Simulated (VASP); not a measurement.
# LuP (Fm-3m) in VASP: a series of runs

One crystal, LuP, is run at these levels: PBEsol+D3(BJ); tasks: single point, relaxation of cell and atoms.

All numbers are computed with VASP 6.6.1; they aren't measurements. Logs are shortened: lines on timing, memory, paths and dates and some standing lists are left out, and cuts for length are marked.

**1. Starting point**

It takes space group Fm-3m (No. 225, cubic). Conventional cell: a = 5.380 Å, b = 5.380 Å, c = 5.380 Å, α = 90.00°, β = 90.00°, γ = 90.00°. Around Lu (site symmetry m-3m) lie 6 P at 2.69 Å. P (site symmetry m-3m) is surrounded by 6 Lu at 2.69 Å.

The cell comes from a database or a generator and needn't be the stable form of this composition.

**2. Single point, PBEsol+D3(BJ)**

INCAR

```
PREC = Accurate
ENCUT = 520
EDIFF = 1E-7
ISMEAR = 1
SIGMA = 0.3
LREAL = False
LASPH = True
NELM = 60
ALGO = Normal
ISIF = 2
LWAVE = False
LCHARG = True
GGA = PS
IVDW = 12
LELF = True
LVHAR = True
NBANDS = 22
```

KPOINTS

```
regular mesh
0
Gamma
  6 6 6
```

POSCAR

```
LuP
1.0
    0.0000000000      2.6900518145      2.6900518145
    2.6900518145      0.0000000000      2.6900518145
    2.6900518145      2.6900518145      0.0000000000
Lu P
1 1
Direct
    0.0000000000      0.0000000000      0.0000000000
    0.5000000000      0.5000000000      0.5000000000
```

Potentials or basis: VASP PAW PBE potentials, release 64 (Lu, P).

Started as:

```
$ cat potpaw_PBE.64/Lu/POTCAR potpaw_PBE.64/P/POTCAR > POTCAR
$ mpirun -np 1 vasp_std > vasp.out
```

OUTCAR:

```text
PREC = Accurate
   ENCUT = 520
   EDIFF = 1E-7
   ISMEAR = 1
   LREAL = False
   LASPH = True
   NELM = 60
   ISIF = 2
   GGA = PS
   IVDW = 12
 IVDW          = 12

 ion  position               nearest neighbor table
   1  0.000  0.000  0.000-   2 2.69   2 2.69   2 2.69   2 2.69   2 2.69   2 2.69
   2  0.500  0.500  0.500-   1 2.69   1 2.69   1 2.69   1 2.69   1 2.69   1 2.69

  LATTYP: Found a face centered cubic cell.
 ALAT       =     5.3801036290

  Lattice vectors:

 A1 = (   0.0000000000,   2.6900518145,   2.6900518145)
 A2 = (   2.6900518145,   0.0000000000,   2.6900518145)
 A3 = (   2.6900518145,   2.6900518145,   0.0000000000)

Analysis of symmetry for initial positions (statically):
=====================================================================
 Subroutine PRICEL returns:
 Original cell was already a primitive cell.

 Routine SETGRP: Setting up the symmetry group for a
 face centered cubic supercell.

 Subroutine GETGRP returns: Found 48 space group operations
 (whereof 48 operations were pure point group operations)
 out of a pool of 48 trial point group operations.

The static configuration has the point symmetry O_h .

Analysis of symmetry for dynamics (positions and initial velocities):
=====================================================================
 Subroutine PRICEL returns:
 Original cell was already a primitive cell.

 Routine SETGRP: Setting up the symmetry group for a
 face centered cubic supercell.

 Subroutine GETGRP returns: Found 48 space group operations
 (whereof 48 operations were pure point group operations)
 out of a pool of 48 trial point group operations.

The dynamic configuration has the point symmetry O_h .

 Subroutine INISYM returns: Found 48 space group operations
 (whereof 48 operations are pure point group operations),
 and found     1 'primitive' translations

----------------------------------------------------------------------------------------

                                     Primitive cell

  volume of cell :      38.9325

  direct lattice vectors                    reciprocal lattice vectors
     0.000000000  2.690051814  2.690051814    -0.185870026  0.185870026  0.185870026
     2.690051814  0.000000000  2.690051814     0.185870026 -0.185870026  0.185870026
     2.690051814  2.690051814  0.000000000     0.185870026  0.185870026 -0.185870026

  length of vectors
     3.804307760  3.804307760  3.804307760     0.321936328  0.321936328  0.321936328
[... 69 lines left out ...]
   LASPH  =      T    aspherical Exc in radial PAW
   ENCUT  =  520.0 eV  38.22 Ry    6.18 a.u.   7.07  7.07  7.07*2*pi/ulx,y,z
   NELM   =     60;   NELMIN=  2; NELMDL= -5     # of ELM steps
   EDIFF  = 0.1E-06   stopping-criterion for ELM
   LREAL  =      F    real-space projection
   EDIFFG = 0.1E-05   stopping-criterion for IOM
   NSW    =      0    number of steps for IOM
   IBRION =     -1    ionic relax: 0-MD 1-quasi-New 2-CG
   NFREE  =      0    steps in history (QN), initial steepest desc. (CG)
   ISIF   =      2    stress and relaxation
   ISYM   =      2    0-nonsym 1-usesym 2-fastsym
   POTIM  = 0.5000    time-step for ionic-motion
   TEBEG  =    0.0;   TEEND  =   0.0 temperature during run
   PSTRESS=    0.0 pullay stress
   NELECT =      30.0000    total number of electrons
   NUPDOWN=      -1.0000    fix difference up-down
   EMIN   =  10.00;   EMAX   =-10.00  energy-range for DOS
   EFERMI =   0.00;   METHOD = LEGACY
   ISMEAR =     1;   SIGMA  =   0.30  broadening in eV -4-tet -1-fermi 0-gaus
   EFERMI_NEDOS =   21; number of points for ismear=-14 and -15
   IALGO  =     38    algorithm
   IMIX   =      4    mixing-type and parameters
     AMIX     =   0.40;   BMIX     =  1.00
     AMIX_MAG =   1.60;   BMIX_MAG =  1.00
  volume/ion in A,a.u.               =      19.47       131.36
  Fermi-wavevector in a.u.,A,eV,Ry     =   1.500875  2.836243 30.648846  2.252627
  Thomas-Fermi vector in A             =   2.612319
   LORBIT       =      0    0 simple, 1 ext, 2 COOP (PROOUT), +10 PAW based schemes
   GGA     = PS    functional components
   LHFCALC =     F    Hartree Fock is set to
   AEXX    =    0.0000 exact exchange contribution
   IVDW    =    12    specifies the selected vdW correction
   LEPSILON=     F    determine dielectric tensor
   LRPA    =     F    only Hartree local field effects (RPA)
 non-spin polarized calculation
 Methfessel and Paxton  Order N= 1 SIGMA  =   0.30
  energy-cutoff  :      520.00
  volume of cell :       38.93
 maximum number of plane-waves:      1067
   NGX = 15   NGY = 15   NGZ = 15

 number of electron      30.0000004 magnetization

 Free energy of the ion-electron system (eV)
  ---------------------------------------------------
  ext. energy  EPLUGINS =         0.00000000
  ---------------------------------------------------
  free energy    TOTEN  =       -13.88152137 eV

  energy without entropy =      -13.88189457  energy(sigma->0) =      -13.88164577

 E-fermi :   4.2637     XC(G=0): -11.4903

 val. band max:        4.1196185815   @ k =   0.3333   0.3333   0.0000
 cond. band min:       4.2744047951   @ k =   0.1667   0.1667   0.0000
 fundamental gap:      0.1547862136
 Fermi energy:         4.2637444567

 k-point     1 :       0.0000    0.0000    0.0000
  band No.  band energies     occupation
      1     -50.8545      2.00000
      2     -21.4896      2.00000
      3     -21.4896      2.00000
      4     -21.4896      2.00000
      5      -6.8783      2.00000
      6       0.2142      2.00000
[... 389 lines left out ...]
     21      13.2249      0.00000
     22      15.2930      0.00000

------------------------ aborting loop because EDIFF is reached ----------------------------------------

 Edisp (eV)   -0.87290

 E8    (eV) :    -0.6007

  FORCE on cell =-STRESS in cart. coord.  units (eV):
  Direction    XX          YY          ZZ          XY          YZ          ZX
  --------------------------------------------------------------------------------------
  -------------------------------------------------------------------------------------
  Total       0.10833     0.10833     0.10833    -0.00000    -0.00000     0.00000
  in kB       4.45816     4.45816     4.45816    -0.00000    -0.00000     0.00000
  external pressure =        4.46 kB  Pullay stress =        0.00 kB

 VOLUME and BASIS-vectors are now :
 -----------------------------------------------------------------------------
  energy-cutoff  :      520.00
  volume of cell :       38.93
      direct lattice vectors                 reciprocal lattice vectors
     0.000000000  2.690051814  2.690051814    -0.185870026  0.185870026  0.185870026
     2.690051814  0.000000000  2.690051814     0.185870026 -0.185870026  0.185870026
     2.690051814  2.690051814  0.000000000     0.185870026  0.185870026 -0.185870026

 POSITION                                       TOTAL-FORCE (eV/Angst)
 -----------------------------------------------------------------------------------
      0.00000      0.00000      0.00000         0.000000      0.000000      0.000000
      2.69005      2.69005      2.69005        -0.000000     -0.000000     -0.000000
 -----------------------------------------------------------------------------------
    total drift:                               -0.000000     -0.000000      0.000000

  FREE ENERGIE OF THE ION-ELECTRON SYSTEM (eV)
  ---------------------------------------------------
  free  energy   TOTEN  =       -14.7544258513 eV

  energy  without entropy=      -14.7547990480  energy(sigma->0) =      -14.75455025
```

OSZICAR:

```text
N       E                     dE             d eps       ncg     rms          rms(c)
DAV:   1     0.128304314504E+03    0.12830E+03   -0.12280E+04   962   0.448E+03
DAV:   2    -0.377735713356E+01   -0.13208E+03   -0.12569E+03   814   0.475E+02
DAV:   3    -0.139352989174E+02   -0.10158E+02   -0.10025E+02   788   0.824E+01
DAV:   4    -0.143599116015E+02   -0.42461E+00   -0.42284E+00  1012   0.152E+01
DAV:   5    -0.143706231919E+02   -0.10712E-01   -0.10710E-01   872   0.224E+00    0.677E+00
DAV:   6    -0.139104261657E+02    0.46020E+00   -0.10349E+00  1180   0.472E+01    0.370E+00
DAV:   7    -0.138866328666E+02    0.23793E-01   -0.33963E-01   940   0.452E+00    0.167E+00
DAV:   8    -0.138814405820E+02    0.51923E-02   -0.28374E-02  1114   0.185E+00    0.338E-01
DAV:   9    -0.138814303837E+02    0.10198E-04   -0.21855E-03  1108   0.551E-01    0.103E-01
DAV:  10    -0.138815090215E+02   -0.78638E-04   -0.15899E-04  1062   0.102E-01    0.415E-02
DAV:  11    -0.138815214142E+02   -0.12393E-04   -0.24260E-05  1068   0.667E-02    0.680E-03
DAV:  12    -0.138815213933E+02    0.20887E-07   -0.20858E-06  1056   0.181E-02    0.194E-03
DAV:  13    -0.138815213701E+02    0.23175E-07   -0.21079E-07   864   0.486E-03
   1 F= -.14754426E+02 E0= -.14754550E+02  d E =0.373197E-03
```

stdout:

```text
POSCAR found type information on POSCAR LuP
 POSCAR found :  2 types and       2 ions
 scaLAPACK will be used
 -----------------------------------------------------------------------------
|                                                                             |
|                                                                             |
|     You enforced a specific xc type in the INCAR file but a different       |
|     I HOPE YOU KNOW WHAT YOU ARE DOING!                                     |
|                                                                             |
 -----------------------------------------------------------------------------

 LDA part: xc-table for (Slater+PW92), standard interpolation
 POSCAR, INCAR and KPOINTS ok, starting setup
 FFT: planning ... GRIDC
 FFT: planning ... GRID_SOFT
 FFT: planning ... GRID
 WAVECAR not read
 entering main loop
```

Wall time 13 s (1 thread of Intel Xeon 6975P-C, shared host); peak memory 0.18 GiB.

Results:

| Property | Result |
| --- | --- |
| Free energy | -14.7544 eV |
| Pressure | 0.4 GPa |
| Band gap on the k mesh | none (metal or under the smearing width) |
| Dispersion energy per atom | -0.436 eV |

Levels at points of the mesh, in eV from the Fermi level:
```csv
k point,band 11,band 12,band 13,band 14,band 15,band 16,band 17,band 18,band 19,band 20
"(0.00, 0.00, 0.00)",-3.91,-3.91,1.05,1.05,1.05,1.78,1.78,1.78,2.73,2.73
"(0.50, 0.00, 0.00)",-3.93,-3.90,-3.89,-2.02,-2.02,4.47,5.29,5.29,5.40,7.91
"(0.50, 0.50, 0.00)",-3.93,-3.92,-2.92,-0.59,-0.39,-0.39,3.93,4.15,6.38,6.38
```

Caveat: the PAW data sets were made with another functional, which shifts forces and pressure a little; pairwise dispersion overbinds metals, which lowers pressure and volume. Spin-orbit coupling is left out, which matters for the levels of Lu.

**3. Single point, PBEsol+D3(BJ)**

INCAR

```
SYSTEM = LuP
PREC     = Accurate       ! precision mode
ENCUT    = 520            ! plane-wave cutoff, eV
EDIFF    = 1E-6           ! SCF threshold, eV
ISMEAR   = 1              ! smearing method
SIGMA    = 0.3            ! smearing width, eV
LREAL    = .False.        ! projectors in reciprocal space
LASPH    = .True.         ! aspherical terms in the spheres
NELM     = 80             ! most SCF steps
ALGO     = Normal         ! electronic algorithm
ISIF     = 2              ! what is computed and relaxed
LWAVE    = .False.        ! write WAVECAR
LCHARG   = .True.         ! write CHGCAR
GGA      = PS             ! functional
IVDW     = 12             ! dispersion correction
LELF     = .True.         ! ELF
LVHAR    = .True.       
NBANDS   = 22             ! bands
```

KPOINTS

```
Automatic mesh
0
Gamma
  8 8 8
  0 0 0
```

POSCAR is that of step 2.

Potentials or basis: VASP PAW PBE potentials, release 64 (Lu, P).

Started as:

```
$ cat potpaw_PBE.64/Lu/POTCAR potpaw_PBE.64/P/POTCAR > POTCAR
$ mpirun -np 1 vasp_std > vasp.out
```

Run time: 19 s. Hardware: 1 thread of Intel Xeon 6975P-C, shared host; peak memory 0.19 GiB.

It converged, with:

| Property | Result |
| --- | --- |
| Free energy | -14.7610 eV |
| Pressure | 0.5 GPa |
| Band gap on the k mesh | none (metal or under the smearing width) |
| Dispersion energy per atom | -0.436 eV |

Levels at points of the mesh, in eV from the Fermi level:
```csv
k point,band 13,band 14,band 15,band 16,band 17,band 18
"(0.00, 0.00, 0.00)",0.80,0.80,0.80,1.52,1.52,1.52
"(0.50, 0.00, 0.00)",-4.15,-2.27,-2.27,4.22,5.03,5.03
"(0.50, 0.50, 0.00)",-3.17,-0.84,-0.63,-0.63,3.68,3.89
```

Caveat: the PAW data sets were made with another functional, which shifts forces and pressure a little; pairwise dispersion overbinds metals, which lowers pressure and volume.

[end of part 1 of 2]
